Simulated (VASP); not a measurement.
# Sr2SeS (R-3m) in VASP: relaxation of cell and atoms with PBEsol

Aim: the relaxation of cell and atoms of Sr2SeS with PBEsol.

Everything below comes from runs of VASP 6.6.1. Logs are shortened: lines on timing, memory, paths and dates and some standing lists are left out, and cuts for length are marked.

## 1. The cell of the first run

Symmetry: R-3m, No. 166, trigonal system. The conventional cell has a = 4.356 Å, b = 4.356 Å, c = 21.367 Å, α = 90.00°, β = 90.00°, γ = 120.00°. Within 4.0 Å of Sr (site symmetry 3m) lie 3 S at 3.05 Å and 3 Se at 3.12 Å. Within 4.1 Å of Se (site symmetry -3m) lie 6 Sr at 3.12 Å. Within 4.0 Å of S (site symmetry -3m) lie 6 Sr at 3.05 Å.

## 2. Relaxation of cell and atoms, PBEsol, target pressure 20 GPa, at which the enthalpy is minimised

Input file INCAR:

```
  PREC = Accurate
  ENCUT = 600
  EDIFF = 1E-6
  ISMEAR = 1
  SIGMA = 0.02
  LREAL = F
  LASPH = T
  NELM = 100
  ALGO = Normal
  ISIF = 3
  LWAVE = F
  LCHARG = F
  GGA = PS
  IBRION = 2
  NSW = 80
  EDIFFG = -0.005
  PSTRESS = 200.0
```

Input file KPOINTS:

```
Automatic mesh
0
Gamma
  6 6 6
```

Input file POSCAR:

```
Sr2SeS
1.0
    2.1781528700      1.2575571500      7.1221724800
   -2.1781528700      1.2575571500      7.1221724800
    0.0000000000     -2.5151142900      7.1221724800
Sr Se S
2 1 1
Direct
    0.2471840696      0.2471840696      0.2471840705
    0.7528159287      0.7528159287      0.7528159316
    0.0000000000      0.0000000000      0.0000000000
    0.4999999989      0.4999999989      0.5000000009
```

Potentials or basis: VASP PAW PBE potentials, release 64 (Sr_sv, Se, S).

Started as:

```console
> cat potpaw_PBE.64/Sr_sv/POTCAR potpaw_PBE.64/Se/POTCAR potpaw_PBE.64/S/POTCAR > POTCAR
> mpirun -np 1 vasp_std > vasp.out
```

OUTCAR:

```text
PREC = Accurate
   ENCUT = 600
   EDIFF = 1E-6
   ISMEAR = 1
   LREAL = F
   LASPH = T
   NELM = 100
   ISIF = 3
   GGA = PS
   IBRION = 2
   NSW = 80
   EDIFFG = -0.005
   PSTRESS = 200.0

 ion  position               nearest neighbor table
   1  0.247  0.247  0.247-   4 3.05   4 3.05   4 3.05   3 3.12   3 3.12   3 3.12   2 4.26   2 4.26
                             2 4.26   2 4.46   2 4.46   2 4.46
   2  0.753  0.753  0.753-   4 3.05   4 3.05   4 3.05   3 3.12   3 3.12   3 3.12   1 4.26   1 4.26
                             1 4.26   1 4.46   1 4.46   1 4.46
   3  0.000  0.000  0.000-   2 3.12   2 3.12   1 3.12   2 3.12   1 3.12   1 3.12
   4  0.500  0.500  0.500-   2 3.05   2 3.05   2 3.05   1 3.05   1 3.05   1 3.05

  LATTYP: Found a trigonal (rhomboedric) cell.
 ALAT       =     7.5532205545
 COS(alpha) =     0.8336808040

  Lattice vectors:

 A1 = (   2.1781528700,   1.2575571500,   7.1221724800)
 A2 = (  -2.1781528700,   1.2575571500,   7.1221724800)
 A3 = (   0.0000000000,  -2.5151142900,   7.1221724800)

Analysis of symmetry for initial positions (statically):
=====================================================================
 Subroutine PRICEL returns:
 Original cell was already a primitive cell.

 Routine SETGRP: Setting up the symmetry group for a
 trigonal (rhombohedral) supercell.

 Subroutine GETGRP returns: Found 12 space group operations
 (whereof 12 operations were pure point group operations)
 out of a pool of 12 trial point group operations.

The static configuration has the point symmetry D_3d.

Analysis of symmetry for dynamics (positions and initial velocities):
=====================================================================
 Subroutine PRICEL returns:
 Original cell was already a primitive cell.

 Routine SETGRP: Setting up the symmetry group for a
 trigonal (rhombohedral) supercell.

 Subroutine GETGRP returns: Found 12 space group operations
 (whereof 12 operations were pure point group operations)
 out of a pool of 12 trial point group operations.

The dynamic configuration has the point symmetry D_3d.

 Subroutine INISYM returns: Found 12 space group operations
 (whereof 12 operations are pure point group operations),
 and found     1 'primitive' translations

----------------------------------------------------------------------------------------

                                     Primitive cell

  volume of cell :     117.0523

  direct lattice vectors                    reciprocal lattice vectors
     2.178152870  1.257557150  7.122172480     0.229552300  0.132532082  0.046802199
    -2.178152870  1.257557150  7.122172480    -0.229552300  0.132532082  0.046802199
[... 73 lines left out ...]
   total plane-waves  NPLWV = 216000
   dimension x,y,z NGX =    60 NGY =   60 NGZ =   60
   dimension x,y,z NGXF=   120 NGYF=  120 NGZF=  120
   ions per type =               2   1   1
   NGX,Y,Z   is equivalent  to a cutoff of  13.21, 13.21, 13.21 a.u.
   NGXF,Y,Z  is equivalent  to a cutoff of  26.41, 26.41, 26.41 a.u.
 SYSTEM =  unknown system
   PREC   = accura    normal or accurate (medium, high low for compatibility)
   ISTART =      0    job   : 0-new  1-cont  2-samecut
   ICHARG =      2    charge: 1-file 2-atom 10-const
   ISPIN  =      1    spin polarized calculation?
   LNONCOLLINEAR =      F non collinear calculations
   LSORBIT =      F    spin-orbit coupling
   LASPH  =      T    aspherical Exc in radial PAW
   ENCUT  =  600.0 eV  44.10 Ry    6.64 a.u.  15.09 15.09 15.09*2*pi/ulx,y,z
   NELM   =    100;   NELMIN=  2; NELMDL= -5     # of ELM steps
   EDIFF  = 0.1E-05   stopping-criterion for ELM
   LREAL  =      F    real-space projection
   EDIFFG = -.5E-02   stopping-criterion for IOM
   NSW    =     80    number of steps for IOM
   IBRION =      2    ionic relax: 0-MD 1-quasi-New 2-CG
   NFREE  =      1    steps in history (QN), initial steepest desc. (CG)
   ISIF   =      3    stress and relaxation
   ISYM   =      2    0-nonsym 1-usesym 2-fastsym
   POTIM  = 0.5000    time-step for ionic-motion
   TEBEG  =    0.0;   TEEND  =   0.0 temperature during run
   PSTRESS=  200.0 pullay stress
   NELECT =      32.0000    total number of electrons
   NUPDOWN=      -1.0000    fix difference up-down
   EMIN   =  10.00;   EMAX   =-10.00  energy-range for DOS
   EFERMI =   0.00;   METHOD = LEGACY
   ISMEAR =     1;   SIGMA  =   0.02  broadening in eV -4-tet -1-fermi 0-gaus
   EFERMI_NEDOS =   21; number of points for ismear=-14 and -15
   IALGO  =     38    algorithm
   IMIX   =      4    mixing-type and parameters
     AMIX     =   0.40;   BMIX     =  1.00
     AMIX_MAG =   1.60;   BMIX_MAG =  1.00
  volume/ion in A,a.u.               =      29.26       197.48
  Fermi-wavevector in a.u.,A,eV,Ry     =   1.062506  2.007846 15.359887  1.128920
  Thomas-Fermi vector in A             =   2.197959
   LORBIT       =      0    0 simple, 1 ext, 2 COOP (PROOUT), +10 PAW based schemes
   GGA     = PS    functional components
   LHFCALC =     F    Hartree Fock is set to
   AEXX    =    0.0000 exact exchange contribution
   IVDW    =     0    specifies the selected vdW correction
   LEPSILON=     F    determine dielectric tensor
   LRPA    =     F    only Hartree local field effects (RPA)
 conjugate gradient relaxation of ions
 non-spin polarized calculation
 Methfessel and Paxton  Order N= 1 SIGMA  =   0.02
  energy-cutoff  :      600.00
  volume of cell :      117.05
 maximum number of plane-waves:      3933
   NGX = 31   NGY = 31   NGZ = 31

--------------------------------------- Ionic step        1  -------------------------------------------

 number of electron      31.9999999 magnetization

 Free energy of the ion-electron system (eV)
  ---------------------------------------------------
  ext. energy  EPLUGINS =         0.00000000
  ---------------------------------------------------
  free energy    TOTEN  =       -20.37819558 eV

  energy without entropy =      -20.37819558  energy(sigma->0) =      -20.37819558

 E-fermi :   1.7221     XC(G=0):  -8.9909

 val. band max:        1.6266942879   @ k =   0.0000   0.0000   0.0000
 cond. band min:       3.7859054743   @ k =   0.5000   0.5000  -0.0000
 fundamental gap:      2.1592111864
 Fermi energy:         1.7221143100

 k-point     1 :       0.0000    0.0000    0.0000
  band No.  band energies     occupation
      1     -32.1111      2.00000
      2     -32.0971      2.00000
      3     -14.4175      2.00000
      4     -14.1134      2.00000
      5     -14.1134      2.00000
      6     -14.0951      2.00000
[... 782 lines left out ...]
--------------------------------------- Ionic step        7  -------------------------------------------

 number of electron      32.0000000 magnetization

 Free energy of the ion-electron system (eV)
  ---------------------------------------------------
  ext. energy  EPLUGINS =         0.00000000
  ---------------------------------------------------
  free energy    TOTEN  =       -19.17443832 eV

  energy without entropy =      -19.17444905  energy(sigma->0) =      -19.17444190

 E-fermi :   3.5480     XC(G=0): -10.2113

 val. band max:        3.5311643814   @ k =   0.0000   0.0000   0.0000
 cond. band min:       4.8376821072   @ k =   0.5000   0.5000  -0.0000
 fundamental gap:      1.3065177258
 Fermi energy:         3.5480020225

 k-point     1 :       0.0000    0.0000    0.0000
  band No.  band energies     occupation
      1     -29.5059      2.00000
      2     -29.4463      2.00000
      3     -12.5803      2.00000
      4     -11.5659      2.00000
      5     -11.5659      2.00000
      6     -11.5243      2.00000
[... 578 lines left out ...]
  energy  without entropy=      -19.1744490532  energy(sigma->0) =      -19.17444190

  enthalpy is  TOTEN    =        -8.1019968671 eV   P V=       11.0724414492

 reached required accuracy - stopping structural energy minimisation
```

CONTCAR:

```text
Sr2SeS
   1.00000000000000
     1.9859434440211485    1.1465849865318860    6.4923152949475087
    -1.9859434440211485    1.1465849865318860    6.4923152949475087
    -0.0000000000000000   -2.2931699624894666    6.4923152946902851
  Sr              Se              S
     2     1     1
Direct
     0.2468528300222127    0.2468528300222127    0.2468528309221616
     0.7531471682777925    0.7531471682777925    0.7531471711778333
     0.0000000000000000    0.0000000000000000    0.0000000000000000
     0.4999999989000017    0.4999999989000017    0.5000000009000019

  0.00000000E+00  0.00000000E+00  0.00000000E+00
  0.00000000E+00  0.00000000E+00  0.00000000E+00
  0.00000000E+00  0.00000000E+00  0.00000000E+00
  0.00000000E+00  0.00000000E+00  0.00000000E+00
```

Run time: 14 min. Hardware: 1 thread of AMD EPYC 7R13 (Zen 3), shared host; peak memory 0.57 GiB.

Results:

```yaml
Free_energy: -19.1744 eV
Relaxed_volume: 22.18 Å³/atom
Relaxed_cell: a = 6.885 Å, b = 6.885 Å, c = 6.885 Å, α = 33.53°, β = 33.53°, γ = 33.53°
Space_group_after_relaxing_to_0.05_Å: R-3m (No. 166)
Energy_change_on_relaxing_the_enthalpy_is_what_falls: +300.9 meV/atom
Ionic_steps: 7
Pressure_after_relaxing: 20.0 GPa
Band_gap_on_the_k_mesh: 1.31 eV, indirect (least direct gap 1.87 eV)
```

Step by step:
```
step  energy change (eV)  largest force (eV/Å)  pressure (GPa)  volume (Å³)
   1              0.0000                0.0030           -1.60       117.05
   2              9.7708                0.4359          102.35        62.14
   3              0.9324                0.0920           16.86        91.07
   4              1.1255                0.1021           19.12        89.35
   5              1.2035                0.1061           20.01        88.71
   6              1.2035                0.0313           20.00        88.70
   7              1.2038                0.0002           20.00        88.70
```

Final structure:
```xyz
4
Lattice="1.9859 1.1466 6.4923 -1.9859 1.1466 6.4923 0.0000 -2.2932 6.4923" Properties=species:S:1:pos:R:3 pbc="T T T"
Sr    0.0000    0.0000    4.8079
Sr    0.0000    0.0000   14.6690
Se    0.0000    0.0000    0.0000
S     0.0000    0.0000    9.7385
```

Caveat: the cell is relaxed towards a set pressure, so the enthalpy falls and the energy may rise; the volume moved by over 15 % at a fixed basis, so the end points are rough; the PAW data sets were made with another functional, which shifts forces and pressure a little. A k mesh can miss the band edges.
